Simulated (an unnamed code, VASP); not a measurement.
# SnO (Romarchite): VASP beside the unnamed code

Wanted: the spread between two codes on one cell, functional and k mesh. The cell comes out of the VASP series on this material, whose earlier steps may have relaxed, scaled or displaced it; both programs get it as it stands.

Calculated with the unnamed code; plane waves, with VASP 6.6.1 beside it; single point at LDA.

## Step 1: The starting structure

The structure is tetragonal, space group P4/nmm (No. 129). Conventional cell: a = 3.772 Å, b = 3.772 Å, c = 4.652 Å, α = 90.00°, β = 90.00°, γ = 90.00°. Sn has 4 O at 2.21 Å nearest. Nearest to O lie 4 Sn at 2.21 Å. Farther neighbours and most contacts between anions are not listed.

## Step 2: VASP: single point, LDA

With cell and atoms fixed, the geometry can't cause a difference; cores, projectors, grids and the points listed under the comparison can.

Lines of VASP's logs that name or quote its potential files are left out.

Contents of INCAR:

```
SYSTEM = SnO
PREC = Accurate
ENCUT = 520
EDIFF = 1E-06
NELM = 100
ISMEAR = 0
SIGMA = 0.05
LREAL = .FALSE.
ALGO = Normal
GGA = CA
NBANDS = 26
LORBIT = 11
LWAVE = .FALSE.
LCHARG = .TRUE.
ISIF = 2
LELF = .TRUE.
LVHAR = .TRUE.
```

Contents of POSCAR:

```
SnO
1.0
    3.7724746816      0.0000000000      0.0000000000
    0.0000000000      3.7724746816      0.0000000000
    0.0000000000      0.0000000000      4.6524693012
Sn O
2 2
Direct
    0.5000000000      0.0000000000      0.2465354124
    0.0000000000      0.5000000000      0.7534645876
    0.0000000000      0.0000000000      0.0000000000
    0.5000000000      0.5000000000      0.0000000000
```

Contents of KPOINTS:

```
Automatic mesh
0
Gamma
5 5 4
0 0 0
```

PAW data sets: Sn_d and O (LDA family, release 64).

Launch:

```bash
mpirun -np 4 vasp_std
```

Numbers of over 12 decimals in the logs are rounded to 6 here.

Log:

```text
[banner, memory and clock lines left out]
running    4 mpi-ranks, on    1 nodes
 distrk:  each k-point on    4 cores,    1 groups
 distr:  one band on    1 cores,    4 groups

 POSCAR found type information on POSCAR SnO
 POSCAR found :  2 types and       4 ions
 LDA part: xc-table for (Slater(with rela. corr.)+CA(PZ))
 , standard interpolation
|                                                                             |
|           W    W    AA    RRRRR   N    N  II  N    N   GGGG   !!!           |
|           W    W   A  A   R    R  NN   N  II  NN   N  G    G  !!!           |
|           W    W  A    A  R    R  N N  N  II  N N  N  G       !!!           |
|           W WW W  AAAAAA  RRRRR   N  N N  II  N  N N  G  GGG   !            |
|           WW  WW  A    A  R   R   N   NN  II  N   NN  G    G                |
|           W    W  A    A  R    R  N    N  II  N    N   GGGG   !!!           |
|                                                                             |
|     The number of bands has been changed from the values supplied in        |
|     The orbitals not found in the WAVECAR file will be initialized with     |
|     random numbers, which is usually adequate. For correlated               |
|     calculations, however, you should redo the groundstate calculation.     |
|     I found NBANDS = 26. Now, NBANDS = 28.                                  |
|                                                                             |

 POSCAR, INCAR and KPOINTS ok, starting setup
 FFT: planning ... GRIDC
 FFT: planning ... GRID_SOFT
 FFT: planning ... GRID
 WAVECAR not read
 entering main loop
       N       E                     dE             d eps       ncg     rms          rms(c)
DAV:   1     0.412118885280E+03    0.41212E+03   -0.19860E+04  1044   0.224E+03
DAV:   2     0.320174227425E+02   -0.38010E+03   -0.36308E+03  1044   0.534E+02
DAV:   3    -0.264805179722E+02   -0.58498E+02   -0.56982E+02  1160   0.179E+02
DAV:   4    -0.292038032920E+02   -0.27233E+01   -0.27106E+01  1152   0.412E+01
DAV:   5    -0.292684532948E+02   -0.64650E-01   -0.64644E-01  1140   0.689E+00    0.114E+01
DAV:   6    -0.258277058144E+02    0.34407E+01   -0.15500E+01  1628   0.450E+01    0.502E+00
DAV:   7    -0.257801210771E+02    0.47585E-01   -0.19227E+00  1192   0.853E+00    0.242E+00
DAV:   8    -0.257397170545E+02    0.40404E-01   -0.30846E-01  1324   0.368E+00    0.767E-01
DAV:   9    -0.257264140864E+02    0.13303E-01   -0.43444E-02  1616   0.225E+00    0.205E-01
DAV:  10    -0.257270227371E+02   -0.60865E-03   -0.56888E-03  1432   0.676E-01    0.116E-01
DAV:  11    -0.257267538793E+02    0.26886E-03   -0.11219E-03  1548   0.329E-01    0.168E-02
DAV:  12    -0.257267703868E+02   -0.16507E-04   -0.18369E-04  1052   0.754E-02    0.198E-02
DAV:  13    -0.257267679526E+02    0.24341E-05   -0.99001E-06  1352   0.261E-02    0.424E-03
DAV:  14    -0.257267678905E+02    0.62148E-07   -0.71642E-07   524   0.582E-03
   1 F= -.25726768E+02 E0= -.25726766E+02  d E =-.297324E-05
```

Hardware: 4 MPI ranks of AMD EPYC 7R43 (Zen 3), shared host.

Parts of OUTCAR (step 2):

```text
ion  position               nearest neighbor table
   1  0.500  0.000  0.247-   3 2.21   4 2.21   4 2.21   3 2.21   2 3.52   2 3.52   2 3.52   2 3.52
                             2 3.56   2 3.56   2 3.56   2 3.56
   2  0.000  0.500  0.753-   3 2.21   4 2.21   3 2.21   4 2.21   1 3.52   1 3.52   1 3.52   1 3.52
                             1 3.56   1 3.56   1 3.56   1 3.56
   3  0.000  0.000  0.000-   1 2.21   2 2.21   2 2.21   1 2.21
   4  0.500  0.500  0.000-   1 2.21   2 2.21   1 2.21   2 2.21

  LATTYP: Found a simple tetragonal cell.
 ALAT       =     3.7724746816
 C/A-ratio  =     1.2332672036

 Subroutine GETGRP returns: Found 16 space group operations
 (whereof  8 operations were pure point group operations)

The static configuration has the point symmetry D_2d.
 The point group associated with its full space group is D_4h.

 Found     18 irreducible k-points:

   k-points           NKPTS =     18   k-points in BZ     NKDIM =     18   number of bands    NBANDS=     28

   dimension x,y,z NGX =    28 NGY =   28 NGZ =   36
   dimension x,y,z NGXF=    56 NGYF=   56 NGZF=   72

   ENCUT  =  520.0 eV  38.22 Ry    6.18 a.u.   7.01  7.01  8.65*2*pi/ulx,y,z

   NELECT =      40.0000    total number of electrons

 k-points in reciprocal lattice and weights: Automatic mesh
   0.00000000  0.00000000  0.00000000       0.010
   0.20000000  0.00000000  0.00000000       0.040
   0.40000000  0.00000000  0.00000000       0.040
   0.20000000  0.20000000  0.00000000       0.040
   0.40000000  0.20000000  0.00000000       0.080
   0.40000000  0.40000000  0.00000000       0.040
   0.00000000  0.00000000  0.25000000       0.020
   0.20000000  0.00000000  0.25000000       0.080
   0.40000000  0.00000000  0.25000000       0.080
[...]
0.40000000  0.20000000  0.50000000       0.080
   0.40000000  0.40000000  0.50000000       0.040

 average (electrostatic) potential at core
       1 -99.2145       2 -99.2145       3 -69.4589       4 -69.4589

 E-fermi :   7.6744

 k-point     1 :       0.0000    0.0000    0.0000
  band No.  band energies     occupation
    ...
     16       1.0134      2.00000
     17       3.9498      2.00000
     18       4.2625      2.00000
     19       4.2625      2.00000
     20       7.5594      1.99886
     21       9.8464      0.00000
     22      12.0620      0.00000
     23      12.0620      0.00000
     24      12.2362      0.00000
     25      13.4250      0.00000
    ...

 k-point     2 :       0.2000    0.0000    0.0000
  band No.  band energies     occupation
    ...
     16       1.2850      2.00000
     17       3.4180      2.00000
     18       3.8997      2.00000
     19       3.9470      2.00000
     20       7.3704      2.00000
     21      10.3950      0.00000
     22      10.8454      0.00000
     23      12.3219      0.00000
     24      12.7430      0.00000
     25      12.9101      0.00000
    ...

 k-point     3 :       0.4000    0.0000    0.0000
  band No.  band energies     occupation
    ...
     16       2.0256      2.00000
     17       2.7814      2.00000
     18       3.0160      2.00000
     19       3.9947      2.00000
     20       5.5915      2.00000
     21      10.6054      0.00000
     22      11.2264      0.00000
     23      13.0136      0.00000
     24      13.2909      0.00000
     25      13.6740      0.00000
    ...

  Total        0.0080554      0.0080554      0.0005922      0.0000000      0.0000000      0.0000000
  in kB        0.1949231      0.1949231      0.0143293      0.0000000      0.0000000      0.0000000
  external PRESSURE =       0.1347252 kB  Pullay stress =       0.0000000 kB

  energy-cutoff  :      520.00
  volume of cell :       66.21
      direct lattice vectors                 reciprocal lattice vectors
     3.772474682  0.000000000  0.000000000     0.265077988  0.000000000  0.000000000
     0.000000000  3.772474682  0.000000000     0.000000000  0.265077988  0.000000000
     0.000000000  0.000000000  4.652469301     0.000000000  0.000000000  0.214939624

 POSITION                                       TOTAL-FORCE (eV/Angst)
 -----------------------------------------------------------------------------------
      1.88624      0.00000      1.14700        -0.000000      0.000000     -0.001536
      0.00000      1.88624      3.50547         0.000000      0.000000      0.001536
      0.00000      0.00000      0.00000         0.000000     -0.000000      0.000000
      1.88624      1.88624      0.00000         0.000000      0.000000      0.000000
 -----------------------------------------------------------------------------------
    total drift:                                0.000000      0.000000     -0.000000

  FREE ENERGIE OF THE ION-ELECTRON SYSTEM (eV)
  ---------------------------------------------------
  free  energy   TOTEN  =       -25.7267678905 eV

  energy  without entropy=      -25.7267649172  energy(sigma->0) =      -25.72676640

 total charge
# of ion       s       p       d       tot
------------------------------------------
    1        1.257   0.838  10.090  12.186
    2        1.257   0.838  10.090  12.186
    3        1.566   3.430   0.000   4.996
    4        1.566   3.430   0.000   4.996
--------------------------------------------------
tot          5.646   8.537  20.181  34.364

[... 3 further parts left out ...]
```

The run ends at a pressure of 0.01 GPa, with forces up to 0.0015 eV/Å.

## Step 3: unnamed code: single point, LDA

The unnamed code runs on its default PAW (the set named soft_2) files.

The same cell, functional (in two slightly different forms), mesh and smearing now go to the unnamed code, which takes its cutoff from its data sets.

Contents of input.yaml:

```yaml
crystal:
  lattice:
    - [3.7724746816, 0.0, 0.0]
    - [0.0, 3.7724746816, 0.0]
    - [0.0, 0.0, 4.6524693012]
  atoms:
    - { symbol: Sn, position: [0.5, 0.0, 0.2465354124] }
    - { symbol: Sn, position: [0.0, 0.5, 0.7534645876] }
    - { symbol: O, position: [0.0, 0.0, 0.0] }
    - { symbol: O, position: [0.5, 0.5, 0.0] }
hamiltonian:
  xc: lda
  pseudopotentials: { kind: paw }
kpoints:
  mp_grid: { grid: [5, 5, 4] }
scf:
  occupations: { method: gaussian, width: 0.05 }
  n_extra_bands: 5
output:
  forces: true
  stress: true
  eigenvalues: true
  write_density: true
  write_potential: true
  elf: true
  volumetric_format: npy
```

Launch:

```bash
dft run input.yaml --threads 2 --pin off --max-ram 4608MiB --backend cpu --events-out ev --progress --plain --runs-dir out
```

Log:

```text
scf.n_extra_bands = 5 over 20 filled bands (N_el = 40.0): the run solves 25 bands
Engine: dft, aarch64-unknown-linux-gnu
Pseudopotentials: kind: paw
Pseudopotential: Sn, paw, valence charge 14, recommended cutoff 420 eV (normal), Sn.paw
Pseudopotential: O, paw, valence charge 6, recommended cutoff 420 eV (normal), O.paw
Functional definition: SPW92
  exchange = slater_x
  correlation = pw_c
Crystal: 4 atoms, lattice volume = 66.212 Å³
Basis set: ecut = 420 eV, 1279 PW (Γ)
Bands: 25, of which v1, the nominal top of the filled ones, is band 20 counted from 1 (19 counted from 0)
Symmetry: 16 space group operations
Space group: P4/nmm (ITA 129), of the structure as read, at distance tolerance 4.0e-5 Å
k-points: 18 of 100
Non-local potential: Sn, projectors of the file, l = 0: 2, l = 1: 2, l = 2: 2, l = 3: 2
Non-local potential: O, projectors of the file, l = 0: 2, l = 1: 2, l = 2: 1
PAW form: soft (Blöchl's): semilocal exchange-correlation on the pseudo side does not see the compensation charge
PAW frozen core: Sn, regenerated for the run's functional, and the local potential with it (the file was generated under x = pbe(κ = 0.804, μ = 0.219515), c = pbe(β = 0.066725))
PAW frozen core: O, regenerated for the run's functional, and the local potential with it (the file was generated under x = pbe(κ = 0.804, μ = 0.219515), c = pbe(β = 0.066725))
PAW one-centre angular grid: Sn, 590 points (default); XC on 64 Gauss nodes
PAW one-centre angular grid: O, 110 points (default); XC on 64 Gauss nodes
Initial density: superposition of atomic densities (neutral atoms: chi_scale 0, normalization atom), corrected by the library's trained network
Initial wavefunctions: pseudopotential atomic-orbital guess
Functional: x = slater, c = lda
SCF iter   1: F=—  HF=-12869.852298 eV  |F-HF|=—  |Δ(HF+E_count)|=         —  Δρ=1.55e-2  dr2=1.29e-1  ethr=1.77e-3  ⟨swp⟩=6.1  Hψ=2044  notcnv=0
preconditioner: auto → Resta (q_TF=auto, 2.508 Å⁻¹)  ε∞=3.4  [insulator: Δε(μ)=0.216 eV  Ē_g=18.656 eV  σ=0.050 eV  W_gap=1.00  n_scr=18 (ndim 8)  ℏωp=28.9 eV  f_vac=0.009  D(μ)=0.01/eV (n_scr^D=0)  ε∞_Penn≈3.4]
SCF iter   2: F=—  HF=-12869.821685 eV  |F-HF|=—  |Δ(HF+E_count)|=   3.06e-2  Δρ=5.10e-3  dr2=1.44e-2  ethr=3.22e-4  ⟨swp⟩=2.9  Hψ=817  notcnv=0  defer=17
SCF iter   3: F=—  HF=-12869.817822 eV  |F-HF|=—  |Δ(HF+E_count)|=   3.86e-3  Δρ=1.06e-3  dr2=4.69e-4  ethr=3.59e-5  ⟨swp⟩=2.1  Hψ=617  notcnv=0  defer=17
SCF iter   4: F=—  HF=-12869.817714 eV  |F-HF|=—  |Δ(HF+E_count)|=   1.08e-4  Δρ=1.27e-4  dr2=1.19e-5  ethr=1.17e-6  ⟨swp⟩=2.4  Hψ=611  notcnv=0  defer=17
SCF iter   5: F=—  HF=-12869.817711 eV  |F-HF|=—  |Δ(HF+E_count)|=   2.33e-6  Δρ=3.16e-5  dr2=9.50e-7  ethr=2.97e-8  ⟨swp⟩=2.7  Hψ=798  notcnv=0  defer=17
SCF iter   6: F=-12869.817711 eV  HF=-12869.817711 eV  |F-HF|=7.67e-8  |Δ(HF+E_count)|=   5.18e-8  Δρ=1.00e-5  dr2=7.53e-8  ethr=2.50e-10  ⟨swp⟩=14.1  Hψ=3557  notcnv=0
SCF 1 converged in 6 iterations: F = -12869.817711 eV  dr2 = 7.53e-8
  greatest PAW one-centre occupation: 0.995 electrons in one spin orbital (limit 2), on the Sn atom at site 1 (counted from 0), in its partial waves of l = 2
SCF converged after 6 iterations
Free energy (F): -12869.817711 eV
Harris-Foulkes:  -12869.817711 eV  (|F-HF|=7.67e-8)
Internal energy: -12869.817710 eV  (E = F + TS)
E sigma→0 (E₀):  -12869.817710 eV
Entropy (-TS):   -0.000002 eV (-0.000 meV/atom)
Fermi energy:    10.564925 eV
--- Per-component energies (eV) ---
  E_band       = -166.147369
  E_kinetic    = 725.950980
  E_local      = -2502.665491  (includes V_loc(G=0)·N_el)
  E_nonlocal   = 44.884301
  E_hartree    = 1367.376129
  E_xc         = -903.691622
  E_vxc        = -384.563214  (∫ρ·V_xc dr)
  E_paw        = -8284.647437  (= ΣΔE_a)
  E_vpaw       = -784.525113  (= ΣTr[D̂ρ^β])
  E_aug_tail   = 0.004959  (compensation charges beyond the density's cutoff)
  E_ewald      = -3318.073169
  E_core_change = 1.043639  (= ΣΔE_core)
  E_smearing   = -0.000002  (= −TS)
  E_closure    = 0.000000  (closes the sum)
  Σ components = -12869.817711   (vs F -12869.817711, Δ=0.00e0)
--- Forces (eV/Å), atoms counted from 1 ---
  atom   1  Sn     0.00000000     0.00000000    -0.11162542
  atom   2  Sn     0.00000000     0.00000000     0.11162542
  atom   3  O      0.00000000     0.00000000     0.00000000
  atom   4  O      0.00000000     0.00000000     0.00000000
  max |Σ_I F_I| component: 0.00e0 eV/Å
--- Stress (GPa, compression-positive) ---
       -0.321682       0.000000       0.000000
        0.000000      -0.321682       0.000000
        0.000000       0.000000      -0.361820
  P = ⅓ Tr σ = -0.3351 GPa (-3.351 kbar)
--- Band table (eV; the first three rows and the last of 18) ---
  k-point 0: bands = [... 16 lower, 6.8665, 7.1834, 7.1834, 10.4427, 12.7692, 14.9535, 14.9535, 15.1561, ... 1 higher]
  k-point 1: bands = [... 16 lower, 6.8195, 7.1743, 7.1743, 9.9668, 12.0907, 13.7439, 13.7439, 14.7990, ... 1 higher]
  k-point 2: bands = [... 16 lower, 7.1638, 7.1638, 7.6381, 8.1891, 12.0429, 13.0911, 13.0911, 14.0001, ... 1 higher]
  k-point 17: bands = [... 16 lower, 7.3995, 7.6769, 7.8163, 7.8733, 12.7558, 13.1223, 13.8308, 15.2409, ... 1 higher]
```

Run time: 3 s. Hardware: 2 threads of Arm Neoverse N1, shared host; peak memory 0.32 GiB; 5.3 s of CPU time.

In the SCF lines HF is the Harris–Foulkes energy and dr2 the Hartree energy of the density residual, in eV; the loop may stop once dr2 is under the threshold and the program's other checks hold. Hψ counts applications of the Hamiltonian.

The run ends at a pressure of -0.34 GPa, with forces up to 0.11 eV/Å.

## Step 4: Differences

Known differences besides the PAW data sets themselves: the two LDA forms differ slightly; the cutoff is 420 eV in the unnamed code and 520 eV in VASP; the unnamed code makes its cores anew for this functional, VASP keeps those of its LDA data sets. Total energies have different zeros and are not compared.

The two programs side by side:

| quantity | unnamed code | VASP | difference |
| --- | --- | --- | --- |
| pressure (GPa) | -0.34 | 0.01 | -0.35 |
| gap on the k mesh (eV) | 0.257 | 0.243 | +0.014 |

At this near-relaxed geometry the largest component of a force difference is 110 meV/Å. The unnamed code's pressure holds a Pulay correction of 0.66 GPa; VASP's holds none.

## Step 5: Looking for the cause

The difference is large enough to ask for its cause, so further runs change the set-up of one program at a time, as the table lists.

| run | r.m.s. force difference (meV/Å) |
| --- | --- |
| as above | 45 |
| cores kept as stored, as VASP does, whose cores stay as stored | 43 |
| unnamed code's all-electron LAPW method | 45 |
| unnamed code's larger PAW set (cutoff 900 eV) | 45 |
| norm-conserving potentials (cutoff 1143 eV) | 27 |

Wall times of the further runs, in the table's order: the unnamed code 2 s, the unnamed code 26 s, the unnamed code 8.7 s and the unnamed code 6.6 s, on 2 threads of Arm Neoverse N1, shared host.

## Step 6: What came out

- r.m.s. force difference (single point, LDA): 45 meV/Å

The r.m.s. force difference is 45 meV/Å (single point, LDA), beyond the 12 meV/Å picked in this series as the mark of a large difference. For single point, LDA: norm-conserving potentials (cutoff 1143 eV) cuts the r.m.s. force difference from 45 to 27 meV/Å; whether that points to the cause isn't shown, since only the unnamed code's side was varied. The all-electron run, which needs no data set, lies 45 meV/Å from VASP, against 45 for the unnamed code's PAW result. Differences of this kind measure data sets and numerical settings, not the functional's error against experiment.

[Lines on the potential files, build, host, timing and source positions are cut from VASP's logs without a mark.]

[Logs are printed without paths, hosts, clocks, repeated set-up lines and the standing remarks that a program may print on its own settings, such as how far it seeks lower states.]

[Hosts, paths, dates, database ids (printed as entryN), source tags and the programs' standing remarks are cut or masked in the printed files.]
